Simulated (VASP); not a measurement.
# TaAl3 (I4/mmm) in VASP: further runs, part 2 of 2

VASP 6.6.1. Earlier steps stand in the parts before.

## 4. Single point, r2SCAN (biaxial strain in the a-b plane: -1.5 %)

POSCAR reads:

```
TaAl3
1.0
    3.7784973342      0.0000000000      0.0000000000
    0.0000000000      3.7784973342      0.0000000000
    0.0000000000      0.0000000000      8.5807151660
Ta Al
2 6
Direct
    0.5000000000      0.5000000000      0.0000000000
    0.0000000000      0.0000000000      0.5000000000
    0.0000000000      0.0000000000      0.0000000000
    0.0000000000      0.5000000000      0.2500000000
    0.5000000000      0.0000000000      0.2500000000
    0.5000000000      0.5000000000      0.5000000000
    0.5000000000      0.0000000000      0.7500000000
    0.0000000000      0.5000000000      0.7500000000
```

INCAR.step1 reads:

```
PREC = Accurate ; ENCUT = 520
ISMEAR = 0 ; SIGMA = 0.1
LREAL = F ; LASPH = T
NELM = 100 ; NBANDS = 30
GGA = PE ; ALGO = Normal
EDIFF = 1E-4 ; LWAVE = T
LCHARG = F
```

INCAR.step2 reads:

```
PREC = Accurate ; ENCUT = 520
EDIFF = 1E-7 ; ISMEAR = 0
SIGMA = 0.1 ; LREAL = F
LASPH = T ; NELM = 100
ALGO = Normal ; ISIF = 2
LWAVE = F ; LCHARG = F
METAGGA = R2SCAN ; LMIXTAU = T
NBANDS = 30 ; ISTART = 1
```

KPOINTS reads:

```
regular mesh
0
Gamma
  10 10 4
```

Potentials or basis: VASP PAW PBE potentials, release 64 (Ta_pv, Al).

Launch:

```sh
> cat potpaw_PBE.64/Ta_pv/POTCAR potpaw_PBE.64/Al/POTCAR > POTCAR
> cp INCAR.step1 INCAR
> mpirun -np 1 vasp_std > vasp.out
> cp INCAR.step2 INCAR
> mpirun -np 1 vasp_std > vasp.out
```

OUTCAR:

```text
PREC = Accurate
   ENCUT = 520
   EDIFF = 1E-7
   ISMEAR = 0
   LREAL = F
   LASPH = T
   NELM = 100
   ISIF = 2
   METAGGA = R2SCAN
   ISTART = 1

 ion  position               nearest neighbor table
   1  0.500  0.500  0.000-   3 2.67   3 2.67   3 2.67   3 2.67   8 2.86   4 2.86   5 2.86   7 2.86
                             5 2.86   4 2.86   8 2.86   7 2.86
   2  0.000  0.000  0.500-   6 2.67   6 2.67   6 2.67   6 2.67   8 2.86   4 2.86   5 2.86   8 2.86
                             5 2.86   4 2.86   7 2.86   7 2.86
   3  0.000  0.000  0.000-   1 2.67   1 2.67   1 2.67   1 2.67   8 2.86   4 2.86   4 2.86   8 2.86
                             5 2.86   5 2.86   7 2.86   7 2.86
   4  0.000  0.500  0.250-   5 2.67   5 2.67   5 2.67   5 2.67   6 2.86   2 2.86   3 2.86   2 2.86
                             1 2.86   3 2.86   6 2.86   1 2.86
   5  0.500  0.000  0.250-   4 2.67   4 2.67   4 2.67   4 2.67   6 2.86   1 2.86   2 2.86   6 2.86
                             2 2.86   3 2.86   3 2.86   1 2.86
   6  0.500  0.500  0.500-   2 2.67   2 2.67   2 2.67   2 2.67   8 2.86   4 2.86   5 2.86   7 2.86
                             5 2.86   4 2.86   8 2.86   7 2.86
   7  0.500  0.000  0.750-   8 2.67   8 2.67   8 2.67   8 2.67   1 2.86   1 2.86   6 2.86   2 2.86
                             2 2.86   3 2.86   3 2.86   6 2.86
   8  0.000  0.500  0.750-   7 2.67   7 2.67   7 2.67   7 2.67   1 2.86   2 2.86   3 2.86   2 2.86
                             1 2.86   6 2.86   3 2.86   6 2.86

  LATTYP: Found a simple tetragonal cell.
 ALAT       =     3.7784973342
 C/A-ratio  =     2.2709332327

  Lattice vectors:

 A1 = (   3.7784973342,   0.0000000000,   0.0000000000)
 A2 = (   0.0000000000,   3.7784973342,   0.0000000000)
 A3 = (   0.0000000000,   0.0000000000,   8.5807151660)

Analysis of symmetry for initial positions (statically):
=====================================================================
 Subroutine PRICEL returns following result:

  LATTYP: Found a body centered tetragonal cell.
 ALAT       =     3.7784973342
 C/A-ratio  =     2.2709332327

  Lattice vectors:

[... 168 lines left out ...]
   LHFCALC =     F    Hartree Fock is set to
   AEXX    =    0.0000 exact exchange contribution
   IVDW    =     0    specifies the selected vdW correction
   LEPSILON=     F    determine dielectric tensor
   LRPA    =     F    only Hartree local field effects (RPA)
 non-spin polarized calculation
 Gauss-broadening in eV      SIGMA  =   0.10
  energy-cutoff  :      520.00
  volume of cell :      122.51
 maximum number of plane-waves:      3326
   NGX = 15   NGY = 15   NGZ = 31

 number of electron      40.0000000 magnetization

 Free energy of the ion-electron system (eV)
  ---------------------------------------------------
  ext. energy  EPLUGINS =         0.00000000
  ---------------------------------------------------
  free energy    TOTEN  =      -140.50523674 eV

  energy without entropy =     -140.50056741  energy(sigma->0) =     -140.50290207

 E-fermi :   8.3518     XC(G=0): -12.0775

 val. band max:        8.3504651056   @ k =   0.3000   0.0000   0.0000
 cond. band min:       8.3563346663   @ k =   0.2000   0.0000   0.0000
 fundamental gap:      0.0058695607
 Fermi energy:         8.3518106333

 k-point     1 :       0.0000    0.0000    0.0000
  band No.  band energies     occupation
      1     -27.0855      2.00000
      2     -27.0855      2.00000
      3     -27.0850      2.00000
      4     -27.0850      2.00000
      5     -26.9293      2.00000
      6     -26.9227      2.00000
[... 781 lines left out ...]
     29      13.4485      0.00000
     30      13.5374      0.00000

 [... further k-points ...]

------------------------ aborting loop because EDIFF is reached ----------------------------------------

  FORCE on cell =-STRESS in cart. coord.  units (eV):
  Direction    XX          YY          ZZ          XY          YZ          ZX
  --------------------------------------------------------------------------------------
  -------------------------------------------------------------------------------------
  Total        4.0076292      4.0076292     -0.8803477      0.0000000      0.0000000      0.0000000
  in kB       52.4126828     52.4126828    -11.5133864      0.0000000      0.0000000      0.0000000
  external PRESSURE =      31.1039931 kB  Pullay stress =       0.0000000 kB

 VOLUME and BASIS-vectors are now :
 -----------------------------------------------------------------------------
  energy-cutoff  :      520.00
  volume of cell :      122.51
      direct lattice vectors                 reciprocal lattice vectors
     3.778497334  0.000000000  0.000000000     0.264655473  0.000000000  0.000000000
     0.000000000  3.778497334  0.000000000     0.000000000  0.264655473  0.000000000
     0.000000000  0.000000000  8.580715166     0.000000000  0.000000000  0.116540403

 POSITION                                       TOTAL-FORCE (eV/Angst)
 -----------------------------------------------------------------------------------
      1.88925      1.88925      0.00000        -0.000000     -0.000000     -0.000000
      0.00000      0.00000      4.29036         0.000000      0.000000     -0.000000
      0.00000      0.00000      0.00000         0.000000      0.000000      0.000000
      0.00000      1.88925      2.14518         0.000000      0.000000      0.000000
      1.88925      0.00000      2.14518         0.000000      0.000000     -0.000000
      1.88925      1.88925      4.29036         0.000000      0.000000      0.000000
      1.88925      0.00000      6.43554         0.000000      0.000000     -0.000000
      0.00000      1.88925      6.43554         0.000000      0.000000     -0.000000
 -----------------------------------------------------------------------------------
    total drift:                               -0.000000      0.000000     -0.000000

  FREE ENERGIE OF THE ION-ELECTRON SYSTEM (eV)
  ---------------------------------------------------
  free  energy   TOTEN  =      -140.5052367390 eV

  energy  without entropy=     -140.5005674067  energy(sigma->0) =     -140.50290207
```

OUTCAR.step1:

```text
PREC = Accurate
   ENCUT = 520
   ISMEAR = 0
   LREAL = F
[... 1059 lines left out ...]
      1.88925      0.00000      2.14518        -0.000000     -0.000000      0.000000
      1.88925      1.88925      4.29036        -0.000000     -0.000000      0.000000
      1.88925      0.00000      6.43554        -0.000000     -0.000000      0.000000
      0.00000      1.88925      6.43554        -0.000000     -0.000000      0.000000
 -----------------------------------------------------------------------------------
    total drift:                               -0.000000      0.000000     -0.000000

  FREE ENERGIE OF THE ION-ELECTRON SYSTEM (eV)
  ---------------------------------------------------
  free  energy   TOTEN  =       -48.5133698480 eV

  energy  without entropy=      -48.5074183669  energy(sigma->0) =      -48.51039411
```

Run time: 12 min. Hardware: 1 thread of Intel Xeon Platinum 8259CL at 2.50GHz (Skylake/Cascade Lake), shared host; peak memory 0.36 GiB.

Results:

| Item | Value |
| --- | --- |
| Free energy | -140.5052 eV |
| Pressure | 3.1 GPa |
| Band gap on the k mesh | zero (bands 20 and 21 overlap by 0.48 eV) |

Levels at points of the mesh, in eV from the Fermi level:
```tsv
k point	band 16	band 17	band 18	band 19	band 20	band 21	band 22	band 23	band 24	band 25
(0.00, 0.00, 0.00)	-1.44	-1.42	-1.42	-0.08	-0.08	0.13	0.33	1.44	1.44	1.89
(0.50, 0.00, 0.00)	-2.33	-2.04	-2.04	-0.63	-0.63	2.07	2.07	2.39	2.39	2.84
(0.50, 0.50, 0.00)	-3.73	-3.37	-3.37	-2.46	-2.46	1.44	1.44	2.37	2.37	2.62
(0.00, 0.00, 0.50)	-2.03	-1.30	-1.30	0.23	0.23	0.81	0.81	0.81	0.81	0.98
(0.50, 0.00, 0.50)	-2.46	-1.54	-1.54	-0.33	-0.33	1.77	1.77	2.08	2.08	2.81
(0.50, 0.50, 0.50)	-2.95	-2.95	-2.95	-2.02	-2.02	-0.24	-0.24	1.71	1.71	2.62
```

Caveat: the cell differs from its parent crystal (biaxial strain in the a-b plane: -1.5 %); the stress differs along the axes, from -1 to 5 GPa; the PAW data sets were made with another functional, which shifts forces and pressure a little; spin-orbit coupling is left out, which moves the levels of the heavy elements.

## 5. Overview

| cell | gap on the mesh (eV) | pressure (GPa) |
| --- | --- | --- |
| a = 3.721, b = 3.721, c = 8.657 Å, 8 atoms | none | 6.9 |
| a = 3.778, b = 3.778, c = 8.555 Å, 8 atoms | none | 3.6 |
| a = 3.778, b = 3.778, c = 8.581 Å, 8 atoms | none | 3.1 |

Alike in all rows: task single point; level r2SCAN; potentials or basis VASP PAW PBE potentials, release 64 (Ta_pv, Al); no spin polarisation; k mesh 10 × 10 × 4; cutoff (eV) 520; smearing gaussian 0.1 eV.

Caveats: the PAW data sets were made with another functional, which shifts forces and pressure a little; spin-orbit coupling is left out, which moves the levels of the heavy elements; the stress differs along the axes, from -2 to 12 GPa (at least some runs); the stress differs along the axes, from -0 to 5 GPa (at least some runs); the stress differs along the axes, from -1 to 5 GPa (at least some runs).

Total energies depend on the potentials used, so only differences within one code and one set of settings carry meaning.

The gap in the log of VASP goes by the Fermi energy; the results here count the filled bands.